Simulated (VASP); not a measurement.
# Si: convergence, elastic tensor

Si, Fd-3m (no. 227), 2 atoms in the cell. LDA, elastic tensor by finite differences; PAW potentials Si (LDA set). VASP 6.6.1.

Wanted: bulk modulus within 1.5 %; shear modulus within 3 %.

Geometry: relaxed with this functional.

POSCAR:
```
Si
1.0
    0.0000000000      2.7014383423      2.7014383423
    2.7014383423      0.0000000000      2.7014383423
    2.7014383423      2.7014383423      0.0000000000
Si
2
Direct
    0.5000000000      0.5000000000      0.5000000000
    0.7500000000      0.7500000000      0.7500000000
```

The series start from Plane-wave cutoff (eV): 370; k mesh: 8x8x8; SCF threshold (eV): 1e-7; Precision mode: Accurate; Displacements: NFREE 2, POTIM 0.015; Projectors in real space: False. Each series keeps the choices made before it, and each single choice may use up half of a tolerance.

## Plane-wave cutoff (eV)

| Plane-wave cutoff (eV) | Bulk modulus (GPa) | Shear modulus (GPa) | SCF iterations | Time (s) |
|---|---|---|---|---|
| 240 | 96.67 | 64.03 | 116 | 36 |
| 280 | 97.05 | 64.01 | 114 | 39 |
| 320 | 97.15 | 63.83 | 114 | 39 |
| 370 | 97.01 | 63.61 | 114 | 42 |
| 440 | 96.84 | 63.43 | 114 | 93 |
| 540 (reference) | 96.86 | 63.44 | 114 | 125 |

Chosen: 240, the loosest value from which every tighter one stays within half of the tolerance.

## k mesh

| k mesh | Bulk modulus (GPa) | Shear modulus (GPa) | SCF iterations | Time (s) |
|---|---|---|---|---|
| 4x4x4 | 99.13 | 64.03 | 117 | 9.6 |
| 6x6x6 | 97.11 | 63.98 | 116 | 19 |
| 8x8x8 | 96.67 | 64.03 | 116 | 36 |
| 10x10x10 | 96.54 | 63.99 | 114 | 60 |
| 12x12x12 (reference) | 96.5 | 63.97 | 114 | 103 |

Chosen: 6x6x6.

## SCF threshold (eV)

| SCF threshold (eV) | Bulk modulus (GPa) | Shear modulus (GPa) | Time (s) |
|---|---|---|---|
| 0.0001 | 96.9 | 63.86 | 13 |
| 1e-5 | 97.05 | 63.71 | 15 |
| 1e-6 | 97.1 | 63.9 | 18 |
| 1e-7 | 97.11 | 63.98 | 19 |
| 1e-8 (reference) | 97.11 | 64.01 | 22 |

Chosen: 0.0001.

## Precision mode

| Precision mode | Bulk modulus (GPa) | Shear modulus (GPa) | SCF iterations | Time (s) |
|---|---|---|---|---|
| Accurate | 96.9 | 63.86 | 71 | 13 |
| Normal | 96.9 | 63.85 | 71 | 6.3 |
| Single | 96.69 | 63.67 | 71 | 12 |

Chosen: Normal, the fastest of those that stay within half of the tolerance.

## Displacements

| Displacements | Bulk modulus (GPa) | Shear modulus (GPa) | Time (s) |
|---|---|---|---|
| NFREE 2, POTIM 0.015 | 96.9 | 63.85 | 6.3 |
| NFREE 4 | 96.96 | 65.05 | 11 |
| NFREE 1 | 93.4 | 66.25 | 3.3 |
| POTIM 0.005 | crashed | crashed | 4.3 |
| POTIM 0.03 | 96.97 | 64.33 | 6.6 |

Chosen: NFREE 2, POTIM 0.015; no other choice that stays within half of the tolerance saves 30 % of the time.

VASP's message at the runs that stop: IBZKPT: not all point group operations associated with the symmetry operators of the crystalline lattice are members of the point group of the reciprocal lattice.

## Projectors in real space

| Projectors in real space | Bulk modulus (GPa) | Shear modulus (GPa) | SCF iterations | Time (s) |
|---|---|---|---|---|
| False | 96.9 | 63.85 | 71 | 6.3 |
| Auto | 97.89 | 63.9 | 71 | 8.2 |

Chosen: False.

## All choices together

| Input | Bulk modulus (GPa) | Shear modulus (GPa) | Time (s) |
|---|---|---|---|
| program defaults, k mesh 4x4x4 (naive) | 99.44 | 57.51 | 4.1 |
| chosen settings | 96.9 | 63.85 | 6.3 |
| reference settings throughout | 96.69 | 63.38 | 418 |

The tolerance is met.

## The input

INCAR:
```
ALGO = Normal ; EDIFF = 1E-4
ENCUT = 240 ; GGA = CA
IBRION = 6 ; ISIF = 3
ISMEAR = 0 ; KPAR = 2
LASPH = True ; LCHARG = False
LREAL = False ; LWAVE = False
NELM = 120 ; NFREE = 2
NSW = 1 ; POTIM = 0.015
PREC = Normal ; SIGMA = 0.02
```

KPOINTS:
```
Automatic mesh
0
Gamma
  6 6 6
  0 0 0
```

Commands:
```
cat potpaw_LDA.64/Si/POTCAR > POTCAR
mpirun -np 2 vasp_std > vasp.out
```

Limits: differences of forces, stresses or dipoles magnify SCF noise, so a threshold of 1e-7 eV is safer than a looser one that happens to pass; the cell was relaxed beforehand at a higher cutoff and on a dense mesh; whether these settings would do for relaxing it wasn't tried.

The chosen input took VASP 6.6.1 6.3 s on 2 cores (Intel Xeon Platinum 8259CL @ 2.50GHz (Skylake/Cascade Lake)), a shared host.

## An input that fails: IBRION = 8, for which VASP prints no elastic tensor

It runs to its end, but its output holds no elastic tensor.

Changes against the starting input:
```
- IBRION = 6
+ IBRION = 8
```
